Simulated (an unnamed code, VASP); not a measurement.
## Cross-check of K2BiF5 (Pnma) between VASP and the unnamed code

Wanted: the spread between two codes on one cell, functional and k mesh. Of the first pair: The structure shown is the start of the unnamed-code relaxation below; VASP solves that cell, so the two are compared at the walk's first step.

Method: plane waves, with VASP 6.6.1 beside it; PBEsol, in the unnamed code.

## (1) The structure

The structure is orthorhombic, space group Pnma (No. 62). Conventional cell: a = 11.211 Å, b = 7.470 Å, c = 6.591 Å, α = 90.00°, β = 90.00°, γ = 90.00°. K has 8 F at 2.68 to 2.90 Å nearest. Nearest to Bi lie 7 F at 2.21 to 2.47 Å. Nearest to F lie 1 Bi at 2.23 Å and 4 K at 2.68 Å. Nearest to F lie 2 Bi at 2.30 to 2.47 Å and 2 K at 2.73 to 2.76 Å. Nearest to F lie 1 Bi at 2.21 Å and 4 K at 2.73 to 2.90 Å. Nearest to F lie 1 Bi at 2.29 Å and 4 K at 2.68 to 2.80 Å. Farther neighbours and most contacts between anions are not listed.

## (2) the unnamed code: relaxation, PBEsol

The unnamed code runs on its default PAW (the set named soft_2) files.

The two programs are compared at the cell with which this relaxation starts, whose forces are those of its first step.

File input.yaml:

```yaml
crystal:
  lattice:
    - [11.2107322, 0.0, 0.0]
    - [0.0, 7.4697751, 0.0]
    - [0.0, 0.0, 6.5906179]
  atoms:
    - { symbol: K, position: [0.66910992, 0.0013447, 0.99535077] }
    - { symbol: K, position: [0.66910992, 0.4986553, 0.99535077] }
    - { symbol: K, position: [0.83089008, 0.5013447, 0.49535077] }
    - { symbol: K, position: [0.16910992, 0.4986553, 0.50464923] }
    - { symbol: K, position: [0.33089008, 0.5013447, 0.00464923] }
    - { symbol: K, position: [0.16910992, 0.0013447, 0.50464923] }
    - { symbol: K, position: [0.83089008, 0.9986553, 0.49535077] }
    - { symbol: K, position: [0.33089008, 0.9986553, 0.00464923] }
    - { symbol: Bi, position: [0.04304319, 0.25, 0.06482905] }
    - { symbol: Bi, position: [0.54304319, 0.25, 0.43517095] }
    - { symbol: Bi, position: [0.45695681, 0.75, 0.56482905] }
    - { symbol: Bi, position: [0.95695681, 0.75, 0.93517095] }
    - { symbol: F, position: [0.78103475, 0.75, 0.77625932] }
    - { symbol: F, position: [0.90485762, 0.45537633, 0.88719758] }
    - { symbol: F, position: [0.67078871, 0.25, 0.69105004] }
    - { symbol: F, position: [0.40485762, 0.45537633, 0.61280242] }
    - { symbol: F, position: [0.59514238, 0.54462367, 0.38719758] }
    - { symbol: F, position: [0.28103475, 0.75, 0.72374068] }
    - { symbol: F, position: [0.50742436, 0.75, 0.9011265] }
    - { symbol: F, position: [0.00742436, 0.75, 0.5988735] }
    - { symbol: F, position: [0.71896525, 0.25, 0.27625932] }
    - { symbol: F, position: [0.90485762, 0.04462367, 0.88719758] }
    - { symbol: F, position: [0.32921129, 0.75, 0.30894996] }
    - { symbol: F, position: [0.17078871, 0.25, 0.80894996] }
    - { symbol: F, position: [0.21896525, 0.25, 0.22374068] }
    - { symbol: F, position: [0.59514238, 0.95537633, 0.38719758] }
    - { symbol: F, position: [0.99257564, 0.25, 0.4011265] }
    - { symbol: F, position: [0.49257564, 0.25, 0.0988735] }
    - { symbol: F, position: [0.40485762, 0.04462367, 0.61280242] }
    - { symbol: F, position: [0.09514238, 0.95537633, 0.11280242] }
    - { symbol: F, position: [0.82921129, 0.75, 0.19105004] }
    - { symbol: F, position: [0.09514238, 0.54462367, 0.11280242] }
basis:
  ecutwfc: 420
  xc_grid: 2
hamiltonian:
  xc: pbesol
kpoints:
  mp_grid: { grid: [3, 4, 4] }
scf:
  occupations: { method: fermi_dirac, width: 0.01 }
  max_iter: 150
output:
  forces: true
  stress: true
relax:
  f_tol: 0.01
  max_steps: 60
  cell: {}
checkpoint:
  write: "../pbesol.run"
  compress: false
  write_wavefunctions: false
  write_every: 100000
```

Started as:

```sh
> dft run input.yaml --threads 4 --pin off --max-ram 6594MiB --backend cpu --events-out ev --progress --plain --runs-dir out
```

Numbers of over 12 decimals in the logs are rounded to 6 here.

The program printed:

```text
Engine: dft, aarch64-unknown-linux-gnu
Pseudopotentials: kind: paw
Pseudopotential: K, paw, valence charge 9, recommended cutoff 420 eV (normal), K.paw
Pseudopotential: Bi, paw, valence charge 15, recommended cutoff 420 eV (normal), Bi.paw
Pseudopotential: F, paw, valence charge 7, recommended cutoff 420 eV (normal), F.paw
Functional definition: PBEsol
  exchange = pbesol_x
  correlation = pbesol_c
Crystal: 32 atoms, lattice volume = 551.909 Å³
Basis set: ecut = 420 eV, 10767 PW (Γ), exchange–correlation on 150×100×90 points (8 copies of the dense FFT grid, shifted against one another)
Bands: 168, of which v1, the nominal top of the filled ones, is band 136 counted from 1 (135 counted from 0)
Symmetry: 8 space group operations
Space group: Pnma (ITA 62), of the structure as read, at distance tolerance 8.2e-5 Å
k-points: 18 of 48
Non-local potential: K, projectors of the file, l = 0: 3, l = 1: 2, l = 2: 2
Non-local potential: Bi, projectors of the file, l = 0: 2, l = 1: 2, l = 2: 2, l = 3: 2
Non-local potential: F, projectors of the file, l = 0: 2, l = 1: 2, l = 2: 1
PAW form: soft (Blöchl's): semilocal exchange-correlation on the pseudo side does not see the compensation charge
PAW frozen core: K, regenerated for the run's functional, and the local potential with it (the file was generated under x = pbe(κ = 0.804, μ = 0.219515), c = pbe(β = 0.066725))
PAW frozen core: Bi, regenerated for the run's functional, and the local potential with it (the file was generated under x = pbe(κ = 0.804, μ = 0.219515), c = pbe(β = 0.066725))
PAW frozen core: F, regenerated for the run's functional, and the local potential with it (the file was generated under x = pbe(κ = 0.804, μ = 0.219515), c = pbe(β = 0.066725))
PAW one-centre angular grid: K, 110 points (default); XC on 64 Gauss nodes
PAW one-centre angular grid: Bi, 590 points (default); XC on 64 Gauss nodes
PAW one-centre angular grid: F, 110 points (default); XC on 64 Gauss nodes
Initial density: superposition of atomic densities (neutral atoms: chi_scale 0, normalization atom), corrected by the library's trained network
Initial wavefunctions: pseudopotential atomic-orbital guess
Functional: x = pbesol(κ = 0.804, μ = 0.123457), c = pbesol(β = 0.046)
SCF iter   1: F=—  HF=-77134.124436 eV  |F-HF|=—  |Δ(HF+E_count)|=         —  Δρ=1.26e-2  dr2=5.79e-1  ethr=1.77e-3  ⟨swp⟩=6.5  Hψ=13136  notcnv=0  defer=188
preconditioner: auto → Resta (q_TF=auto, 2.425 Å⁻¹)  ε∞=2.9  [insulator: Δε(μ)=4.608 eV  Ē_g=18.755 eV  σ=0.010 eV  W_gap=1.00  n_scr=132 (ndim 8)  ℏωp=26.1 eV  f_vac=0.152  D(μ)=0.00/eV (n_scr^D=0)  ε∞_Penn≈2.9]
SCF iter   2: F=—  HF=-77133.976902 eV  |F-HF|=—  |Δ(HF+E_count)|=   1.48e-1  Δρ=3.38e-3  dr2=3.04e-2  ethr=2.13e-4  ⟨swp⟩=2.0  Hψ=4705  notcnv=0  defer=443
SCF iter   3: F=—  HF=-77133.969370 eV  |F-HF|=—  |Δ(HF+E_count)|=   7.53e-3  Δρ=8.58e-4  dr2=3.19e-3  ethr=1.12e-5  ⟨swp⟩=2.0  Hψ=4457  notcnv=0  defer=443
SCF iter   4: F=—  HF=-77133.969533 eV  |F-HF|=—  |Δ(HF+E_count)|=   1.64e-4  Δρ=2.04e-4  dr2=1.99e-4  ethr=1.17e-6  ⟨swp⟩=2.0  Hψ=5162  notcnv=0  defer=443
SCF iter   5: F=—  HF=-77133.969593 eV  |F-HF|=—  |Δ(HF+E_count)|=   5.99e-5  Δρ=1.64e-4  dr2=9.52e-5  ethr=7.33e-8  ⟨swp⟩=2.2  Hψ=4689  notcnv=0  defer=443
SCF iter   6: F=—  HF=-77133.967974 eV  |F-HF|=—  |Δ(HF+E_count)|=   1.62e-3  Δρ=2.37e-5  dr2=2.22e-6  ethr=3.50e-8  ⟨swp⟩=2.0  Hψ=4432  notcnv=0  defer=443
SCF iter   7: F=—  HF=-77133.967977 eV  |F-HF|=—  |Δ(HF+E_count)|=   2.96e-6  Δρ=1.31e-5  dr2=7.46e-7  ethr=8.17e-10  ⟨swp⟩=2.0  Hψ=4848  notcnv=0  defer=443
SCF iter   8: F=—  HF=-77133.967978 eV  |F-HF|=—  |Δ(HF+E_count)|=   2.99e-7  Δρ=7.84e-6  dr2=2.27e-7  ethr=2.74e-10  ⟨swp⟩=2.0  Hψ=4610  notcnv=0  defer=443
SCF iter   9: F=-77133.967978 eV  HF=-77133.967978 eV  |F-HF|=1.64e-8  |Δ(HF+E_count)|=   2.23e-8  Δρ=1.60e-6  dr2=1.37e-8  ethr=3.68e-11  ⟨swp⟩=4.1  Hψ=8951  notcnv=0
SCF 1 converged in 9 iterations: F = -77133.967978 eV  dr2 = 1.37e-8
  greatest PAW one-centre occupation: 0.993 electrons in one spin orbital (limit 2), on the Bi atom at site 11 (counted from 0), in its partial waves of l = 2
relax step   1: F+E_penalty+E_count = -77133.96797773 eV  Δ(F+E_penalty+E_count) = +0.000e0 eV  max|allowed force component| = 8.405e-2 eV/Å  Δτ_max = 0.0000 Å  P = +0.275 GPa  Ω = 551.909 Å³  (9 SCF iters, dr2 threshold 1.00e-7 eV, accepted)
[...]
relax step   8: F+E_penalty+E_count = -77133.98296540 eV  Δ(F+E_penalty+E_count) = +3.264e-3 eV  max|allowed force component| = 2.546e-3 eV/Å  Δτ_max = 0.0040 Å  P = +0.003 GPa  Ω = 559.265 Å³  energy of the carried Pulay correction = -3.934e-3 eV  (7 SCF iters, dr2 threshold 4.47e-8 eV, accepted)
[...]
relax step   9: F+E_penalty+E_count = -77133.98690030 eV  Δ(F+E_penalty+E_count) = -3.935e-3 eV  max|allowed force component| = 2.548e-3 eV/Å  Δτ_max = 0.0000 Å  P = +0.009 GPa  Ω = 559.265 Å³  stress off target by 2.98e-2 GPa  SCF on the basis re-selected at this cell (its energy is not comparable with the rows above)  (5 SCF iters)
basis re-selected at this cell: Δ(F+E_penalty+E_count) = -3.935e-3 eV, ΔP = +0.007 GPa vs the last step (what re-selecting the basis moved, of the pressure what is left beyond the Pulay correction that the steps carried, after the strain that the cell walked since its last selection, with what the two solves' SCF thresholds leave and, on support functions, any second-order correction that the steps lacked; it is no m [...]
SCF converged after 5 iterations
Free energy (F): -77133.986900 eV
Harris-Foulkes:  -77133.986900 eV  (|F-HF|=2.62e-10)
Internal energy: -77133.986900 eV  (E = F + TS)
E sigma→0 (E₀):  -77133.986900 eV
Fermi energy:    5.814098 eV
--- Per-component energies (eV) ---
  E_band       = -2014.436959
  E_kinetic    = 7360.407953
  E_local      = -23747.496541  (includes V_loc(G=0)·N_el)
  E_nonlocal   = 3852.151420
  E_hartree    = 8572.715913
  E_xc         = -3253.477652
  E_vxc        = -3927.989246  (∫ρ·V_xc dr)
  E_paw        = -52000.575570  (= ΣΔE_a)
  E_vpaw       = -2696.981772  (= ΣTr[D̂ρ^β])
  E_aug_tail   = 0.038827  (compensation charges beyond the density's cutoff)
  E_ewald      = -17919.822194
  E_core_change = 2.070943  (= ΣΔE_core)
  E_smearing   = -0.000000  (= −TS)
  E_closure    = 0.000000  (closes the sum)
  Σ components = -77133.986900   (vs F -77133.986900, Δ=0.00e0)
--- Forces (eV/Å), atoms counted from 1 ---
  atom   1  K     -0.00181051     0.00142485     0.00080601
  atom   2  K     -0.00181051    -0.00142485     0.00080601
  atom   3  K      0.00181051     0.00142485     0.00080601
  atom   4  K     -0.00181051    -0.00142485    -0.00080601
  atom   5  K      0.00181051     0.00142485    -0.00080601
  atom   6  K     -0.00181051     0.00142485    -0.00080601
  atom   7  K      0.00181051    -0.00142485     0.00080601
  atom   8  K      0.00181051    -0.00142485    -0.00080601
  atom   9  Bi    -0.00047537     0.00000000    -0.00032822
  atom  10  Bi    -0.00047537    -0.00000000     0.00032822
  atom  11  Bi     0.00047537     0.00000000    -0.00032822
  atom  12  Bi     0.00047537     0.00000000     0.00032822
  atom  13  F      0.00080617     0.00000000    -0.00167819
  atom  14  F      0.00137659     0.00198790     0.00080280
  atom  15  F     -0.00155341    -0.00000000     0.00136818
  atom  16  F      0.00137659     0.00198790    -0.00080280
  atom  17  F     -0.00137659    -0.00198790     0.00080280
  atom  18  F      0.00080617    -0.00000000     0.00167819
  atom  19  F      0.00034375     0.00000000    -0.00254800
  atom  20  F      0.00034375    -0.00000000     0.00254800
  atom  21  F     -0.00080617     0.00000000    -0.00167819
  atom  22  F      0.00137659    -0.00198790     0.00080280
  atom  23  F      0.00155341     0.00000000    -0.00136818
  atom  24  F     -0.00155341     0.00000000    -0.00136818
  atom  25  F     -0.00080617    -0.00000000     0.00167819
  atom  26  F     -0.00137659     0.00198790     0.00080280
  atom  27  F     -0.00034375     0.00000000    -0.00254800
  atom  28  F     -0.00034375    -0.00000000     0.00254800
  atom  29  F      0.00137659    -0.00198790    -0.00080280
  atom  30  F     -0.00137659     0.00198790    -0.00080280
  atom  31  F      0.00155341    -0.00000000     0.00136818
  atom  32  F     -0.00137659    -0.00198790    -0.00080280
  max |Σ_I F_I| component: 1.30e-18 eV/Å
--- Stress (GPa, compression-positive) ---
        0.029814       0.000000       0.000000
        0.000000      -0.001645       0.000000
        0.000000       0.000000       0.000100
  P = ⅓ Tr σ = 0.0094 GPa (0.094 kbar)
--- Relaxed structure (7 steps of the walk, 7 accepted, 2 SCFs on fresh bases) ---
  F+E_penalty+E_count = -77133.98690030 eV   max|allowed force component| = 2.548e-3 eV/Å   (the final SCF, on the basis selected at the relaxed cell)
  cell:  # Å, volume = 559.2647 Å³
    - [11.367247, 0, 0]
    - [0, 7.469059, -2.5922009197007793e-19]
    - [0, -2.2871111316024017e-19, 6.587129]
  atoms:
    - { symbol: K, position: [0.669705, 0.000381157, 0.998361] }
    - { symbol: K, position: [0.669705, 0.499619, 0.998361] }
    - { symbol: K, position: [0.830295, 0.500381, 0.498361] }
    - { symbol: K, position: [0.169705, 0.499619, 0.501639] }
    - { symbol: K, position: [0.330295, 0.500381, 0.0016393] }
    - { symbol: K, position: [0.169705, 0.000381157, 0.501639] }
    - { symbol: K, position: [0.830295, 0.999619, 0.498361] }
    - { symbol: K, position: [0.330295, 0.999619, 0.0016393] }
    - { symbol: Bi, position: [0.044955, 0.25, 0.060774] }
    - { symbol: Bi, position: [0.544955, 0.25, 0.439226] }
    - { symbol: Bi, position: [0.455045, 0.75, 0.560774] }
    - { symbol: Bi, position: [0.955045, 0.75, 0.939226] }
    - { symbol: F, position: [0.782494, 0.75, 0.778683] }
    - { symbol: F, position: [0.903492, 0.455012, 0.891256] }
    - { symbol: F, position: [0.670515, 0.25, 0.697013] }
    - { symbol: F, position: [0.403492, 0.455012, 0.608744] }
    - { symbol: F, position: [0.596508, 0.544988, 0.391256] }
    - { symbol: F, position: [0.282494, 0.75, 0.721317] }
    - { symbol: F, position: [0.509706, 0.75, 0.893584] }
    - { symbol: F, position: [0.00970618, 0.75, 0.606416] }
    - { symbol: F, position: [0.717506, 0.25, 0.278683] }
    - { symbol: F, position: [0.903492, 0.044988, 0.891256] }
    - { symbol: F, position: [0.329485, 0.75, 0.302987] }
    - { symbol: F, position: [0.170515, 0.25, 0.802987] }
    - { symbol: F, position: [0.217506, 0.25, 0.221317] }
    - { symbol: F, position: [0.596508, 0.955012, 0.391256] }
    - { symbol: F, position: [0.990294, 0.25, 0.393584] }
    - { symbol: F, position: [0.490294, 0.25, 0.106416] }
    - { symbol: F, position: [0.403492, 0.044988, 0.608744] }
    - { symbol: F, position: [0.096508, 0.955012, 0.108744] }
    - { symbol: F, position: [0.829485, 0.75, 0.197013] }
    - { symbol: F, position: [0.096508, 0.544988, 0.108744] }
```

Wall time 6.1 min (4 threads of Arm Neoverse V1, shared host); peak memory 2.7 GiB.

## (3) VASP: single point, PBEsol, start cell, pair 1

The same cell, functional, mesh and smearing now go to VASP, with its own data sets.

Lines of VASP's logs that name or quote its potential files are left out.

File INCAR:

```
SYSTEM = K2BiF5
PREC = Accurate
ENCUT = 520
EDIFF = 1E-06
NELM = 120
ISMEAR = -1
SIGMA = 0.01
LREAL = Auto
ALGO = Normal
GGA = PS
NBANDS = 160
LORBIT = 11
LWAVE = .FALSE.
LCHARG = .FALSE.
ISIF = 2
LASPH = .TRUE.
GGA_COMPAT = .FALSE.
EFERMI = MIDGAP
KPAR = 4
```

File POSCAR:

```
K2BiF5
1.0
   11.2107320000      0.0000000000      0.0000000000
    0.0000000000      7.4697750000      0.0000000000
    0.0000000000      0.0000000000      6.5906180000
K Bi F
8 4 20
Direct
    0.6691099207      0.0013447192      0.9953507395
    0.6691099207      0.4986552808      0.9953507395
    0.8308900793      0.5013447192      0.4953507395
    0.1691099207      0.4986552808      0.5046491087
    0.3308900793      0.5013447192      0.0046491087
    0.1691099207      0.0013447192      0.5046491087
    0.8308900793      0.9986552808      0.4953507395
    0.3308900793      0.9986552808      0.0046491087
    0.0430431974      0.2500000000      0.0648289735
    0.5430431974      0.2500000000      0.4351708747
    0.4569568026      0.7500000000      0.5648289735
    0.9569568026      0.7500000000      0.9351708747
    0.7810347264      0.7500000000      0.7762592977
    0.9048575954      0.4553763333      0.8871974525
    0.6707886916      0.2500000000      0.6910499895
    0.4048575954      0.4553763333      0.6128023957
    0.5951424046      0.5446236667      0.3871974525
    0.2810347264      0.7500000000      0.7237405505
    0.5074243591      0.7500000000      0.9011264194
    0.0074243591      0.7500000000      0.5988734288
    0.7189652736      0.2500000000      0.2762592977
    0.9048575954      0.0446236667      0.8871974525
    0.3292113084      0.7500000000      0.3089498587
    0.1707886916      0.2500000000      0.8089498587
    0.2189652736      0.2500000000      0.2237405505
    0.5951424046      0.9553763333      0.3871974525
    0.9925756409      0.2500000000      0.4011264194
    0.4925756409      0.2500000000      0.0988734289
    0.4048575954      0.0446236667      0.6128023957
    0.0951424046      0.9553763333      0.1128023957
    0.8292113084      0.7500000000      0.1910499895
    0.0951424046      0.5446236667      0.1128023957
```

File KPOINTS:

```
Automatic mesh
0
Gamma
3 4 4
0 0 0
```

PAW data sets: K_sv, Bi_d and F (PBE family, release 64).

Started as:

```sh
> mpirun -np 4 vasp_std
```

The program printed:

```text
[banner, memory and clock lines left out]
running    4 mpi-ranks, on    1 nodes
[...]
|                                                                             |
|               ----> ADVICE to this user running VASP <----                  |
|                                                                             |
|     You enforced a specific xc type in the INCAR file but a different       |
|     [... a line on the potential file left out ...]
|     I HOPE YOU KNOW WHAT YOU ARE DOING!                                     |
|                                                                             |

 LDA part: xc-table for (Slater+PW92), standard interpolation
 POSCAR, INCAR and KPOINTS ok, starting setup
[...]
entering main loop
       N       E                     dE             d eps       ncg     rms          rms(c)
DAV:   1     0.335345592588E+04    0.33535E+04   -0.13847E+05  5760   0.180E+03
DAV:   2     0.340425119009E+03   -0.30130E+04   -0.28849E+04  6240   0.520E+02
DAV:   3    -0.134294233690E+03   -0.47472E+03   -0.46670E+03  6560   0.217E+02
DAV:   4    -0.165950122345E+03   -0.31656E+02   -0.31398E+02  7200   0.556E+01
[...]
DAV:  14    -0.150278413447E+03   -0.63436E-05   -0.34616E-05  7592   0.258E-02    0.715E-03
DAV:  15    -0.150278416947E+03   -0.34993E-05   -0.17037E-05  6688   0.165E-02    0.458E-03
DAV:  16    -0.150278417043E+03   -0.96712E-07   -0.14961E-06  4504   0.717E-03
   1 F= -.15027842E+03 E0= -.15027842E+03  d E =0.000000E+00
```

Hardware: 4 MPI ranks of AMD EPYC 9R45 (Zen 5), shared host.

OUTCAR, selected parts (step 3):

```text
  Total        1.2570284      0.9049595      0.7209705      0.0000000     -0.0000000      0.0000000
  in kB        3.6491192      2.6270728      2.0929576      0.0000000     -0.0000000      0.0000000
  external PRESSURE =       2.7897165 kB  Pullay stress =       0.0000000 kB

 POSITION                                       TOTAL-FORCE (eV/Angst)
 -----------------------------------------------------------------------------------
      7.50121      0.01004      6.55998         0.008794      0.005448      0.000273
      7.50121      3.72484      6.55998         0.008794     -0.005448      0.000273
      9.31489      3.74493      3.26467        -0.008794      0.005448      0.000273
      1.89585      3.72484      3.32595         0.008794     -0.005448     -0.000273
      3.70952      3.74493      0.03064        -0.008794      0.005448     -0.000273
      1.89585      0.01004      3.32595         0.008794      0.005448     -0.000273
      9.31489      7.45973      3.26467        -0.008794     -0.005448      0.000273
      3.70952      7.45973      0.03064        -0.008794     -0.005448     -0.000273
      0.48255      1.86744      0.42726         0.000442      0.000000     -0.018926
      6.08791      1.86744      2.86804         0.000442     -0.000000      0.018926
      5.12282      5.60233      3.72257        -0.000442      0.000000     -0.018926
     10.72819      5.60233      6.16335        -0.000442      0.000000      0.018926
      8.75597      5.60233      5.11603        -0.032002      0.000000     -0.020937
     10.14412      3.40156      5.84718        -0.024617     -0.039784     -0.017019
[...]
-----------------------------------------------------------------------------------
    total drift:                                0.000000     -0.000000      0.005727

  FREE ENERGIE OF THE ION-ELECTRON SYSTEM (eV)
  ---------------------------------------------------
  free  energy   TOTEN  =      -150.2784170435 eV

  energy  without entropy=     -150.2784170435  energy(sigma->0) =     -150.27841704

[... 3 further parts left out ...]
[key lines of the parts left out:]
E-fermi :   2.1041
```

The run ends at a pressure of 0.28 GPa, with forces up to 0.050 eV/Å.

## (4) Side by side

Known differences besides the potentials themselves: the cutoff is 420 eV in the unnamed code and 520 eV in VASP (PREC = Accurate, projectors in real space); the unnamed code makes its cores anew for this functional, VASP keeps those of its PBE data sets. Total energies have different zeros and are not compared.

The largest component of a force difference here is 84 meV/Å.

## (5) the unnamed code: relaxation, PBEsol

This run makes the geometry at which the two programs are then compared. The cell compared in this pair holds 559.26 Å³, against 551.91 Å³ for the pair before.

The structure compared here is the end of the unnamed-code relaxation.

This is the run of step 2 again, met here at its other cell.

(Continued in part 2 of 2.)

[Lines on the potential files, build, host, timing and source positions are cut from VASP's logs without a mark.]

[Logs are printed without paths, hosts, clocks, repeated set-up lines and the standing remarks that a program may print on its own settings, such as how far it seeks lower states.]

[Hosts, paths, dates, database ids (printed as entryN), source tags and the programs' standing remarks are cut or masked in the printed files.]

[VASP runs that did not converge can be left out without a line of their own.]
